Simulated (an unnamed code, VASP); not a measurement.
# YFeS3: VASP beside the unnamed code

Wanted: the spread between two codes on one cell, functional and k mesh. The cell is taken from a series of runs on this material, whose earlier steps may have relaxed, scaled, displaced or heated it; both programs get it as it stands.

Program: the unnamed code. Level of theory: plane waves, with VASP 6.6.1 beside it; RPBE. Results are calculated unless marked as measured.

The structure was built from a prototype and need not be the compound's stable phase.

### Step 1. Starting point

It takes space group Pm-3m (No. 221, cubic). Conventional cell: a = 4.542 Å, b = 4.542 Å, c = 4.542 Å, α = 90.00°, β = 90.00°, γ = 90.00°. Nearest to Y lie 12 S at 3.21 Å. Fe has 6 S at 2.27 Å nearest. Nearest to S lie 2 Fe at 2.27 Å and 4 Y at 3.21 Å. As first built, before any earlier steps moved the atoms or strained the cell (in the runner's words): all La replaced by Y and O replaced by S in the Pm-3m structure of LaFeO3. Farther neighbours and most contacts between anions are not listed.

As a file:

```xyz
5
Lattice="4.5420 0.0000 0.0000 0.0000 4.5420 0.0000 0.0000 0.0000 4.5420" Properties=species:S:1:pos:R:3 pbc="T T T"
Y     0.0000    0.0000    0.0000
Fe    2.2710    2.2710    2.2710
S     2.2710    0.0000    2.2710
S     0.0000    2.2710    2.2710
S     2.2710    2.2710    0.0000
```

### Step 2. VASP: relaxation of cell and atoms, RPBE

The relaxed volume is the usual yardstick between codes: in a stiff, nearly cubic crystal its relative difference is about their pressure difference at one cell divided by the bulk modulus.

Lines of VASP's logs that name or quote its potential files are left out.

File INCAR:

```
  PREC = Accurate
  ENCUT = 600
  EDIFF = 1E-7
  ISMEAR = -1
  SIGMA = 0.05
  LREAL = False
  LASPH = True
  NELM = 150
  ALGO = Normal
  ISIF = 3
  LWAVE = False
  LCHARG = False
  ISPIN = 2
  MAGMOM = 0 3 0 0 0
  LORBIT = 11
  LMAXMIX = 4
  GGA = RP
  IBRION = 2
  NSW = 70
  EDIFFG = -0.02
```

File POSCAR:

```
YFeS3
1.0
    4.5419553100      0.0000000000      0.0000000000
    0.0000000000      4.5419553100      0.0000000000
    0.0000000000      0.0000000000      4.5419553100
Y Fe S
1 1 3
Direct
    0.0000000000      0.0000000000      0.0000000000
    0.5000000000      0.5000000000      0.5000000000
    0.5000000000      0.0000000000      0.5000000000
    0.0000000000      0.5000000000      0.5000000000
    0.5000000000      0.5000000000      0.0000000000
```

File KPOINTS:

```
regular mesh
0
Gamma
  5 5 5
```

The projector-augmented-wave data sets are Y_sv, Fe and S (PBE family, release 64).

The run is started by

```sh
$ mpirun -np 1 vasp_std > vasp.out
```

Numbers of over 12 decimals in the logs are rounded to 6 here.

The program printed:

```text
[banner, memory and clock lines left out]
POSCAR found type information on POSCAR Y FeS
 POSCAR found :  3 types and       5 ions
|                                                                             |
|                                                                             |
|     You enforced a specific xc type in the INCAR file but a different       |
|     [... a line on the potential file left out ...]
|     I HOPE YOU KNOW WHAT YOU ARE DOING!                                     |
|                                                                             |

 LDA part: xc-table for (Slater+PW92), standard interpolation
 POSCAR, INCAR and KPOINTS ok, starting setup
 FFT: planning ... GRIDC
 FFT: planning ... GRID_SOFT
 FFT: planning ... GRID
 WAVECAR not read
 entering main loop
N       E                     dE             d eps       ncg     rms          rms(c)
DAV:   1     0.277612419244E+03    0.27761E+03   -0.18377E+04   960   0.168E+03
DAV:   2     0.167824140839E+01   -0.27593E+03   -0.26719E+03  1008   0.365E+02
DAV:   3    -0.325112559553E+02   -0.34189E+02   -0.32546E+02  1352   0.108E+02
DAV:   4    -0.340231661027E+02   -0.15119E+01   -0.15027E+01  1528   0.230E+01
DAV:   5    -0.340780013567E+02   -0.54835E-01   -0.54801E-01  1368   0.386E+00    0.240E+01
DAV:   6    -0.391935008937E+02   -0.51155E+01   -0.57335E+01  1256   0.992E+01    0.461E+01
DAV:   7    -0.288876567972E+02    0.10306E+02   -0.31237E+01  1296   0.105E+02    0.144E+01
DAV:   8    -0.289256222045E+02   -0.37965E-01   -0.40590E+00  1336   0.124E+01    0.797E+00
DAV:   9    -0.289231046570E+02    0.25175E-02   -0.47893E-01  1536   0.786E+00    0.336E+00
DAV:  10    -0.289167953480E+02    0.63093E-02   -0.10680E-01  1488   0.378E+00    0.915E-01
DAV:  11    -0.289153146568E+02    0.14807E-02   -0.77418E-03  1360   0.613E-01    0.419E-01
DAV:  12    -0.289147049459E+02    0.60971E-03   -0.54118E-03  1560   0.731E-01    0.256E-01
DAV:  13    -0.289146734699E+02    0.31476E-04   -0.37052E-04  1376   0.167E-01    0.969E-02
DAV:  14    -0.289146875208E+02   -0.14051E-04   -0.20187E-04  1480   0.974E-02    0.308E-02
DAV:  15    -0.289146861220E+02    0.13988E-05   -0.26182E-05  1440   0.553E-02    0.126E-02
DAV:  16    -0.289146860650E+02    0.56947E-07   -0.49020E-06  1440   0.118E-02    0.570E-03
DAV:  17    -0.289146862191E+02   -0.15407E-06   -0.56565E-07  1144   0.523E-03    0.157E-03
DAV:  18    -0.289146861330E+02    0.86072E-07   -0.49095E-08   904   0.222E-03
   1 F= -.28914686E+02 E0= -.28899051E+02  d E =-.289147E+02  mag=     2.2157
       N       E                     dE             d eps       ncg     rms          rms(c)
DAV:   1    -0.289607895866E+02   -0.46103E-01   -0.95698E-01  1216   0.105E+01    0.185E+00
DAV:   2    -0.290036405397E+02   -0.42851E-01   -0.59183E-01  1288   0.133E+01    0.318E+00
DAV:   3    -0.289206797537E+02    0.82961E-01   -0.28569E-01  1256   0.892E+00    0.580E-01
DAV:   4    -0.289170953895E+02    0.35844E-02   -0.37817E-02  1384   0.101E+00    0.481E-01
DAV:   5    -0.289165180559E+02    0.57733E-03   -0.47350E-03  1480   0.878E-01    0.290E-01
DAV:   6    -0.289166610511E+02   -0.14300E-03   -0.53885E-04  1536   0.121E-01    0.155E-01
DAV:   7    -0.289167395073E+02   -0.78456E-04   -0.42128E-04  1688   0.101E-01    0.832E-02
DAV:   8    -0.289167298379E+02    0.96694E-05   -0.75052E-05  1616   0.123E-01    0.219E-02
DAV:   9    -0.289167294738E+02    0.36416E-06   -0.88385E-06  1608   0.181E-02    0.185E-02
DAV:  10    -0.289167270421E+02    0.24317E-05   -0.27513E-06  1640   0.213E-02    0.303E-03
DAV:  11    -0.289167267377E+02    0.30437E-06   -0.24178E-07  1104   0.383E-03    0.181E-03
DAV:  12    -0.289167265907E+02    0.14701E-06   -0.47378E-08   840   0.252E-03    0.713E-04
DAV:  13    -0.289167266083E+02   -0.17662E-07   -0.21252E-08   656   0.145E-03
   2 F= -.28916727E+02 E0= -.28900463E+02  d E =-.204048E-02  mag=     2.2571
       N       E                     dE             d eps       ncg     rms          rms(c)
DAV:   1    -0.289212160967E+02   -0.44895E-02   -0.88539E-02  1208   0.318E+00    0.564E-01
DAV:   2    -0.289247133514E+02   -0.34973E-02   -0.51630E-02  1312   0.384E+00    0.945E-01
DAV:   3    -0.289175278074E+02    0.71855E-02   -0.25131E-02  1264   0.288E+00    0.181E-01
DAV:   4    -0.289171469889E+02    0.38082E-03   -0.35022E-03  1336   0.295E-01    0.137E-01
DAV:   5    -0.289171356571E+02    0.11332E-04   -0.31856E-04  1512   0.200E-01    0.869E-02
DAV:   6    -0.289171592479E+02   -0.23591E-04   -0.33954E-05  1504   0.322E-02    0.447E-02
DAV:   7    -0.289171753542E+02   -0.16106E-04   -0.49308E-05  1696   0.295E-02    0.196E-02
DAV:   8    -0.289171776762E+02   -0.23220E-05   -0.29815E-06  1360   0.181E-02    0.738E-03
DAV:   9    -0.289171787930E+02   -0.11168E-05   -0.32613E-07  1304   0.424E-03    0.362E-03
DAV:  10    -0.289171794793E+02   -0.68630E-06   -0.12065E-07   888   0.448E-03    0.784E-04
DAV:  11    -0.289171795791E+02   -0.99781E-07   -0.35869E-08   680   0.181E-03
   3 F= -.28917180E+02 E0= -.28901122E+02  d E =-.249345E-02  mag=     2.2402
[... lines that VASP prints between these steps are left out, but for these:]
 reached required accuracy - stopping structural energy minimisation
```

Parts of OUTCAR (step 2):

```text
 ion  position               nearest neighbor table
   1  0.000  0.000  0.000-   3 3.21   4 3.21   5 3.21   3 3.21   4 3.21   4 3.21   5 3.21   4 3.21
                             3 3.21   5 3.21   3 3.21   5 3.21
   2  0.500  0.500  0.500-   3 2.27   4 2.27   5 2.27   5 2.27   3 2.27   4 2.27
   3  0.500  0.000  0.500-   2 2.27   2 2.27   1 3.21   1 3.21   1 3.21   1 3.21
   4  0.000  0.500  0.500-   2 2.27   2 2.27   1 3.21   1 3.21   1 3.21   1 3.21
   5  0.500  0.500  0.000-   2 2.27   2 2.27   1 3.21   1 3.21   1 3.21   1 3.21

The overall configuration has the point symmetry O_h .

----------------------------------------------------------------------------------------

  volume of cell :      93.6976

  direct lattice vectors                    reciprocal lattice vectors
     4.541955310  0.000000000  0.000000000     0.220169493  0.000000000  0.000000000
     0.000000000  4.541955310  0.000000000     0.000000000  0.220169493  0.000000000
     0.000000000  0.000000000  4.541955310     0.000000000  0.000000000  0.220169493

 Following reciprocal coordinates:
            Coordinates               Weight
  0.000000  0.000000  0.000000      1.000000
  0.200000  0.000000  0.000000      6.000000
  0.400000  0.000000  0.000000      6.000000
  0.200000  0.200000  0.000000     12.000000
  0.400000  0.200000  0.000000     24.000000
[...]
15       4.4304      1.00000
     16       4.4304      1.00000
     17       4.7333      1.00000
     18       5.5557      0.99513
     19       6.2190      0.00035
     20       6.2190      0.00035
     21       6.6618      0.00000
     22       7.3215      0.00000
     23       7.6917      0.00000
     24       8.7396      0.00000

 k-point     4 :       0.2000    0.2000    0.0000
  band No.  band energies     occupation
      1     -38.5848      1.00000
      2     -18.4402      1.00000
      3     -18.4387      1.00000
      4     -18.4288      1.00000
      5      -8.4047      1.00000
      6      -6.5779      1.00000
      7      -6.4278      1.00000
      8       0.1722      1.00000
      9       0.7807      1.00000
     10       1.0462      1.00000
     11       2.0922      1.00000
     12       2.8674      1.00000
     13       3.4871      1.00000
     14       3.8001      1.00000
     15       3.8411      1.00000
     16       4.2939      1.00000
     17       5.4285      0.99962
     18       5.5684      0.99373
     19       5.5832      0.99158
     20       5.8247      0.48479
     21       6.7655      0.00000
     22       7.3996      0.00000
     23       7.8545      0.00000
     24       7.8578      0.00000

 k-point     5 :       0.4000    0.2000    0.0000
  band No.  band energies     occupation
      1     -38.5844      1.00000
      2     -18.4552      1.00000
      3     -18.4373      1.00000
      4     -18.4273      1.00000
      5      -7.9767      1.00000
      6      -6.9524      1.00000
      7      -6.4281      1.00000
      8       0.1871      1.00000
      9       1.0336      1.00000
     10       1.0933      1.00000
     11       1.3081      1.00000
     12       2.2828      1.00000
     13       2.6975      1.00000
     14       3.4922      1.00000
     15       3.6892      1.00000
     16       4.0704      1.00000
     17       5.5157      0.99781
     18       5.9005      0.17117
     19       5.9705      0.04848
     20       6.0960      0.00413
     21       7.4528      0.00000
     22       7.9449      0.00000
     23       8.0795      0.00000
     24       8.3317      0.00000

 k-point     6 :       0.4000    0.4000    0.0000
  band No.  band energies     occupation
      1     -38.5840      1.00000
      2     -18.4524      1.00000
      3     -18.4518      1.00000
      4     -18.4258      1.00000
      5      -7.5833      1.00000
      6      -6.8941      1.00000
      7      -6.7714      1.00000
      8      -0.1343      1.00000
      9       0.1963      1.00000
     10       1.4541      1.00000
     11       1.5713      1.00000
     12       2.0555      1.00000
     13       2.5937      1.00000
     14       2.9184      1.00000
     15       3.0894      1.00000
     16       5.1235      1.00000
     17       5.8527      0.34942
     18       5.9868      0.03547
     19       6.0027      0.02607
     20       6.0121      0.02171
     21       7.8564      0.00000
     22       8.3477      0.00000
     23       8.7594      0.00000
     24       9.0628      0.00000

------------------------ aborting loop because EDIFF is reached ----------------------------------------

  FORCE on cell =-STRESS in cart. coord.  units (eV):
  Direction    XX          YY          ZZ          XY          YZ          ZX
  --------------------------------------------------------------------------------------
  augment     2.88178     2.88178     2.88178     0.00000    -0.00000    -0.00000
  -------------------------------------------------------------------------------------
  Total        0.0020657      0.0020657      0.0020657     -0.0000000     -0.0000000     -0.0000000
  in kB        0.0349682      0.0349682      0.0349682     -0.0000000     -0.0000000     -0.0000000
  external PRESSURE =       0.0349682 kB  Pullay stress =       0.0000000 kB

 VOLUME and BASIS-vectors are now :
 -----------------------------------------------------------------------------
  energy-cutoff  :      600.00
  volume of cell :       94.65
      direct lattice vectors                 reciprocal lattice vectors
     4.557258064 -0.000000000  0.000000000     0.219430189  0.000000000 -0.000000000
    -0.000000000  4.557258064  0.000000000     0.000000000  0.219430189 -0.000000000
     0.000000000  0.000000000  4.557258064    -0.000000000 -0.000000000  0.219430189

 POSITION                                       TOTAL-FORCE (eV/Angst)
 -----------------------------------------------------------------------------------
      0.00000      0.00000      0.00000         0.000000     -0.000000      0.000000
      2.27863      2.27863      2.27863         0.000000      0.000000      0.000000
      2.27863      0.00000      2.27863         0.000000     -0.000000      0.000000
      0.00000      2.27863      2.27863        -0.000000     -0.000000      0.000000
      2.27863      2.27863      0.00000        -0.000000     -0.000000      0.000000
 -----------------------------------------------------------------------------------
    total drift:                                0.000000      0.000000      0.000000

  FREE ENERGIE OF THE ION-ELECTRON SYSTEM (eV)
  ---------------------------------------------------
  free  energy   TOTEN  =       -28.9171795791 eV

  energy  without entropy=      -28.8850644991  energy(sigma->0) =      -28.90112204

 reached required accuracy - stopping structural energy minimisation

 total charge
# of ion       s       p       d       f       tot
--------------------------------------------------
    1        2.102   6.108   0.668   0.033   8.911
    2        0.396   0.525   6.310   0.000   7.230
    3        1.352   2.388   0.000   0.000   3.740
    4        1.352   2.388   0.000   0.000   3.740
    5        1.352   2.388   0.000   0.000   3.740
--------------------------------------------------
tot          6.553  13.798   6.978   0.033  27.361

 magnetization (x)
# of ion       s       p       d       f       tot
--------------------------------------------------
    1        0.005   0.010   0.012   0.001   0.028
    2        0.027   0.004   2.064   0.000   2.096
    3        0.006   0.002   0.000   0.000   0.008
    4        0.006   0.002   0.000   0.000   0.008
    5        0.006   0.002   0.000   0.000   0.008
--------------------------------------------------
tot          0.049   0.020   2.076   0.001   2.146

[... 4 further parts left out ...]
```

CONTCAR:

```
YFeS3
   1.00000000000000
     4.5572580636479154   -0.0000000000000000    0.0000000000000000
    -0.0000000000000000    4.5572580636479154    0.0000000000000000
     0.0000000000000000    0.0000000000000000    4.5572580636479154
  Y               Fe              S
     1     1     3
Direct
     0.0000000000000000    0.0000000000000000    0.0000000000000000
     0.5000000000000000    0.5000000000000000    0.5000000000000000
     0.5000000000000000    0.0000000000000000    0.5000000000000000
     0.0000000000000000    0.5000000000000000    0.5000000000000000
     0.5000000000000000    0.5000000000000000    0.0000000000000000
```

[end of part 1 of 2]

[Lines on the potential files, build, host, timing and source positions are cut from VASP's logs without a mark.]

[Logs are printed without paths, hosts, clocks, repeated set-up lines and the standing remarks that a program may print on its own settings, such as how far it seeks lower states.]

[Hosts, paths, dates, database ids (printed as entryN), source tags and the programs' standing remarks are cut or masked in the printed files.]

[VASP runs that did not converge can be left out without a line of their own.]
